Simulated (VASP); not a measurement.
# Li3Au (P1) in VASP: further runs

Li3Au is run at these levels: r2SCAN; tasks: single point.

Program: VASP 6.6.1. These are calculated values, not measurements. Logs are shortened: lines on timing, memory, paths and dates and some standing lists are left out, and cuts for length are marked.

## 1. The cell of the first run

The typed cell holds 4 atoms: a = 4.712 Å, b = 4.870 Å, c = 4.788 Å, α = 130.13°, β = 129.70°, γ = 74.17°.

## 2. Single point, r2SCAN

The input, POSCAR:

```
Li3Au
1.0
   -2.0191800000      1.9744500000      3.7722500000
    2.0844200000     -2.0944300000      3.8709700000
    1.9877300000      2.0629700000     -3.8362000000
Li Au
3 1
Direct
    0.7175849975      0.2611061971      0.5141561258
    0.2941800000      0.7614000000      0.5547700000
    0.5225000000      0.5112300000      0.0164400000
    0.9750100000      0.9697700000      0.9578400000
```

The input, INCAR.step1:

```
PREC = Accurate
ENCUT = 520
ISMEAR = -1
SIGMA = 0.1
LREAL = F
LASPH = T
NELM = 80
NBANDS = 18
GGA = PE
ALGO = Normal
EDIFF = 1E-4
LWAVE = T
LCHARG = F
```

The input, INCAR.step2:

```
PREC = Accurate
ENCUT = 520
EDIFF = 1E-6
ISMEAR = -1
SIGMA = 0.1
LREAL = F
LASPH = T
NELM = 80
ALGO = Normal
ISIF = 2
LWAVE = F
LCHARG = T
METAGGA = R2SCAN
LMIXTAU = T
LELF = T
LVHAR = T
NBANDS = 18
ISTART = 1
```

The input, KPOINTS:

```
Automatic mesh
0
Gamma
  5 4 6
```

Potentials or basis: VASP PAW PBE potentials, release 64 (Li_sv, Au).

Started as:

```sh
cat potpaw_PBE.64/Li_sv/POTCAR potpaw_PBE.64/Au/POTCAR > POTCAR
cp INCAR.step1 INCAR
mpirun -np 1 vasp_std > vasp.out
cp INCAR.step2 INCAR
mpirun -np 1 vasp_std > vasp.out
```

OUTCAR:

```text
PREC = Accurate
   ENCUT = 520
   EDIFF = 1E-6
   ISMEAR = -1
   LREAL = F
   LASPH = T
   NELM = 80
   ISIF = 2
   METAGGA = R2SCAN
   ISTART = 1

 ion  position               nearest neighbor table
   1  0.718  0.261  0.514-   3 2.56   4 2.70   4 2.73   4 2.77   4 2.98
   2  0.294  0.761  0.555-   4 2.53   4 2.71   4 2.96   4 2.98
   3  0.523  0.511  0.016-   1 2.56   4 2.68   4 2.88   4 2.91   4 3.01
   4  0.975  0.970  0.958-   2 2.53   3 2.68   1 2.70   2 2.71   1 2.73   1 2.77   3 2.88   3 2.91
                             2 2.96   2 2.98   1 2.98   3 3.01

  LATTYP: Found a triclinic cell.
 ALAT       =     4.0380489053
 B/A-ratio  =     1.4090903392
 C/A-ratio  =     1.2060013554
 COS(alpha) =     0.0029102514
 COS(beta)  =     0.4459322557
 COS(gamma) =     0.6984788288

  Lattice vectors:

 A1 = (  -0.0314500000,   4.0374200000,  -0.0639500000)
 A2 = (   4.0407000000,   4.0059600000,  -0.0291800000)
 A3 = (  -2.0844200000,   2.0944300000,  -3.8709700000)

Analysis of symmetry for initial positions (statically):
=====================================================================
 Subroutine PRICEL returns:
 Original cell was already a primitive cell.

 Routine SETGRP: Setting up the symmetry group for a
 triclinic supercell.

 Subroutine GETGRP returns: Found  1 space group operations
 (whereof  1 operations were pure point group operations)
 out of a pool of  2 trial point group operations.

The static configuration has the point symmetry C_1 .

Analysis of symmetry for dynamics (positions and initial velocities):
=====================================================================
 Subroutine PRICEL returns:
 Original cell was already a primitive cell.

 Routine SETGRP: Setting up the symmetry group for a
 triclinic supercell.

 Subroutine GETGRP returns: Found  1 space group operations
 (whereof  1 operations were pure point group operations)
 out of a pool of  2 trial point group operations.

The dynamic configuration has the point symmetry C_1 .

 Subroutine INISYM returns: Found  1 space group operations
 (whereof  1 operations are pure point group operations),
 and found     1 'primitive' translations

----------------------------------------------------------------------------------------

                                     Primitive cell

  volume of cell :      62.8072

  direct lattice vectors                    reciprocal lattice vectors
    -2.019180000  1.974450000  3.772250000     0.000779487  0.249823345  0.134749877
     2.084420000 -2.094430000  3.870970000     0.244501157  0.003944834  0.128809853
     1.987730000  2.062970000 -3.836200000     0.247483725  0.249639343  0.001806292

  length of vectors
     4.712261743  4.869892453  4.787833144     0.283848270  0.276384435  0.351527038

  position of ions in fractional coordinates (direct lattice)
     0.717584997  0.261106197  0.514156126
     0.294180000  0.761400000  0.554770000
     0.522500000  0.511230000  0.016440000
     0.975010000  0.969770000  0.957840000

  ion indices of the primitive-cell ions
   primitive index   ion index
                 1           1
                 2           2
                 3           3
                 4           4

----------------------------------------------------------------------------------------

 KPOINTS: Automatic mesh

Automatic generation of k-mesh.
 Grid dimensions read from file:
 generate k-points for:    5    4    6

 Generating k-lattice:

  Cartesian coordinates                     Fractional coordinates (reciprocal lattice)
     0.000155897  0.049964669  0.026949975     0.200000000  0.000000000  0.000000000
     0.061125289  0.000986208  0.032202463     0.000000000  0.250000000  0.000000000
     0.041247287  0.041606557  0.000301049    -0.000000000 -0.000000000  0.166666667

  Length of vectors
     0.056769654  0.069096109  0.058587840

  Shift w.r.t. Gamma in fractional coordinates (k-lattice)
     0.000000000  0.000000000  0.000000000

 Subroutine IBZKPT returns following result:
 ===========================================

 Found     62 irreducible k-points:

 Following reciprocal coordinates:
            Coordinates               Weight
  0.000000  0.000000  0.000000      1.000000
  0.200000  0.000000  0.000000      2.000000
  0.400000 -0.000000  0.000000      2.000000
  0.000000  0.250000  0.000000      2.000000
  0.200000  0.250000  0.000000      2.000000
  0.400000  0.250000  0.000000      2.000000
[... 16 lines left out ...]
  0.200000  0.500000  0.166667      2.000000
  0.400000  0.500000  0.166667      2.000000
 [... further k-points ...]
   k-points           NKPTS =     62   k-points in BZ     NKDIM =     62   number of bands    NBANDS=     18
   number of dos      NEDOS =    301   number of ions     NIONS =      4
   total plane-waves  NPLWV =  46656
   dimension x,y,z NGX =    36 NGY =   36 NGZ =   36
   dimension x,y,z NGXF=    72 NGYF=   72 NGZF=   72
   ions per type =               3   1
   NGX,Y,Z   is equivalent  to a cutoff of  12.70, 12.29, 12.50 a.u.
   NGXF,Y,Z  is equivalent  to a cutoff of  25.40, 24.58, 25.00 a.u.
 SYSTEM =  unknown system
   PREC   = accura    normal or accurate (medium, high low for compatibility)
   ISTART =      1    job   : 0-new  1-cont  2-samecut
   ICHARG =      0    charge: 1-file 2-atom 10-const
   ISPIN  =      1    spin polarized calculation?
   LNONCOLLINEAR =      F non collinear calculations
   LSORBIT =      F    spin-orbit coupling
   LASPH  =      T    aspherical Exc in radial PAW
   ENCUT  =  520.0 eV  38.22 Ry    6.18 a.u.   8.76  9.05  8.90*2*pi/ulx,y,z
   NELM   =     80;   NELMIN=  2; NELMDL=  0     # of ELM steps
   EDIFF  = 0.1E-05   stopping-criterion for ELM
   LREAL  =      F    real-space projection
   EDIFFG = 0.1E-04   stopping-criterion for IOM
   NSW    =      0    number of steps for IOM
   IBRION =     -1    ionic relax: 0-MD 1-quasi-New 2-CG
   NFREE  =      0    steps in history (QN), initial steepest desc. (CG)
   ISIF   =      2    stress and relaxation
   ISYM   =      2    0-nonsym 1-usesym 2-fastsym
   POTIM  = 0.5000    time-step for ionic-motion
   TEBEG  =    0.0;   TEEND  =   0.0 temperature during run
   PSTRESS=    0.0 pullay stress
   NELECT =      20.0000    total number of electrons
   NUPDOWN=      -1.0000    fix difference up-down
   EMIN   =  10.00;   EMAX   =-10.00  energy-range for DOS
   EFERMI =   0.00;   METHOD = LEGACY
   ISMEAR =    -1;   SIGMA  =   0.10  broadening in eV -4-tet -1-fermi 0-gaus
   EFERMI_NEDOS =   21; number of points for ismear=-14 and -15
   IALGO  =     38    algorithm
   IMIX   =      4    mixing-type and parameters
     AMIX     =   0.40;   BMIX     =  1.00
     AMIX_MAG =   1.60;   BMIX_MAG =  1.00
  volume/ion in A,a.u.               =      15.70       105.96
  Fermi-wavevector in a.u.,A,eV,Ry     =   1.117931  2.112584 17.004158  1.249770
  Thomas-Fermi vector in A             =   2.254558
   LORBIT       =      0    0 simple, 1 ext, 2 COOP (PROOUT), +10 PAW based schemes
   METAGGA = R2SCAN    functional components
   LHFCALC =     F    Hartree Fock is set to
   AEXX    =    0.0000 exact exchange contribution
   IVDW    =     0    specifies the selected vdW correction
   LEPSILON=     F    determine dielectric tensor
   LRPA    =     F    only Hartree local field effects (RPA)
 non-spin polarized calculation
  energy-cutoff  :      520.00
  volume of cell :       62.81
 maximum number of plane-waves:      1704
   NGX = 17   NGY = 19   NGZ = 17

 number of electron      19.9999999 magnetization

 Free energy of the ion-electron system (eV)
  ---------------------------------------------------
  ext. energy  EPLUGINS =         0.00000000
  ---------------------------------------------------
  free energy    TOTEN  =       -59.19569292 eV

  energy without entropy =      -59.14866699  energy(sigma->0) =      -59.17217996

 E-fermi :   3.5243     XC(G=0):  -9.7352

 val. band max:        3.5145296055   @ k =   0.2000   0.0000   0.3333
 cond. band min:       3.5430662129   @ k =   0.4000   0.5000   0.3333
 fundamental gap:      0.0285366074
 Fermi energy:         3.5243329270

 k-point     1 :       0.0000    0.0000    0.0000
  band No.  band energies     occupation
      1     -44.3175      2.00000
      2     -44.0951      2.00000
      3     -44.0529      2.00000
      4      -2.8151      2.00000
      5      -1.3010      2.00000
      6      -1.1067      2.00000
[... 10 lines left out ...]
     17      11.5534      0.00000
     18      13.6532      0.00000

 k-point     2 :       0.2000    0.0000    0.0000
  band No.  band energies     occupation
      1     -44.3168      2.00000
      2     -44.0941      2.00000
      3     -44.0543      2.00000
      4      -2.4224      2.00000
      5      -1.2086      2.00000
      6      -1.0993      2.00000
[... 10 lines left out ...]
     17      12.3089      0.00000
     18      12.9267      0.00000

 k-point     3 :       0.4000   -0.0000    0.0000
  band No.  band energies     occupation
      1     -44.3157      2.00000
      2     -44.0922      2.00000
      3     -44.0569      2.00000
      4      -1.7360      2.00000
      5      -1.2473      2.00000
      6      -0.9740      2.00000
[... 10 lines left out ...]
     17      13.2523      0.00000
     18      14.7516      0.00000

 k-point     4 :       0.0000    0.2500    0.0000
  band No.  band energies     occupation
      1     -44.3163      2.00000
      2     -44.0932      2.00000
      3     -44.0557      2.00000
      4      -2.2907      2.00000
      5      -1.2275      2.00000
      6      -1.0863      2.00000
[... 375 lines left out ...]
      4      -1.6549      2.00000
      5      -1.2232      2.00000
      6      -0.9941      2.00000
[... 10 lines left out ...]
     17      14.3108      0.00000
     18      15.1618      0.00000

 k-point    23 :       0.2000    0.5000    0.1667
  band No.  band energies     occupation
      1     -44.3147      2.00000
      2     -44.0914      2.00000
      3     -44.0584      2.00000
      4      -1.4321      2.00000
      5      -1.1979      2.00000
      6      -1.0527      2.00000
[... 10 lines left out ...]
     17      14.4160      0.00000
     18      16.5351      0.00000

 k-point    24 :       0.4000    0.5000    0.1667
  band No.  band energies     occupation
      1     -44.3143      2.00000
      2     -44.0912      2.00000
      3     -44.0588      2.00000
      4      -1.4237      2.00000
      5      -1.1524      2.00000
      6      -0.9448      2.00000
[... 10 lines left out ...]
     17      13.9182      0.00000
     18      15.9868      0.00000

 [... further k-points ...]
[... 5 lines left out ...]
  --------------------------------------------------------------------------------------
  -------------------------------------------------------------------------------------
  Total       -0.0923943      0.0232057     -0.4588231      0.1540030      0.1346062     -0.3895068
  in kB       -2.3569307      0.5919646    -11.7043343      3.9285359      3.4337326     -9.9361109
  external PRESSURE =      -4.4897668 kB  Pullay stress =       0.0000000 kB

 VOLUME and BASIS-vectors are now :
 -----------------------------------------------------------------------------
  energy-cutoff  :      520.00
  volume of cell :       62.81
      direct lattice vectors                 reciprocal lattice vectors
    -2.019180000  1.974450000  3.772250000     0.000779487  0.249823345  0.134749877
     2.084420000 -2.094430000  3.870970000     0.244501157  0.003944834  0.128809853
     1.987730000  2.062970000 -3.836200000     0.247483725  0.249639343  0.001806292

 POSITION                                       TOTAL-FORCE (eV/Angst)
 -----------------------------------------------------------------------------------
      0.11733      1.93066      1.74524        -0.352635      0.314180      0.293931
      2.09581      0.13062      1.92887        -0.000945     -0.607283     -0.044153
      0.04327     -0.00517      3.88689         0.048023     -0.061661     -0.361450
      1.95661      1.86999      3.75747         0.305557      0.354764      0.111672
 -----------------------------------------------------------------------------------
    total drift:                               -0.019717      0.032854     -0.055042

  FREE ENERGIE OF THE ION-ELECTRON SYSTEM (eV)
  ---------------------------------------------------
  free  energy   TOTEN  =       -59.1956929203 eV

  energy  without entropy=      -59.1486669909  energy(sigma->0) =      -59.17217996
```

It took 3.9 min on 1 thread of Intel Xeon Platinum 8488C (Sapphire Rapids), shared host; peak memory 0.25 GiB.

Results:

```yaml
Free_energy: -59.1957 eV
Largest_force: 0.609 eV/Å
Band_gap_on_the_k_mesh: zero (band 10 reaches 6.12 eV, above the bottom of band 11 at 3.03 eV)
```

Forces in eV/Å, atoms in the order of the input:
```
Li  -0.353  0.314  0.294
Li  -0.001 -0.607 -0.044
Li   0.048 -0.062 -0.361
Au   0.306  0.355  0.112
```

Caveat: the k points lie up to 0.43 Å⁻¹ apart; the cutoff is under 1.25 times the usual one of these potentials, so pressure, stress and relaxed cells hold a basis-set (Pulay) error; the PAW data sets were made with another functional, which shifts forces and pressure a little; spin-orbit coupling is left out, which moves the levels of the heavy elements.

(Continued in part 2 of 2.)
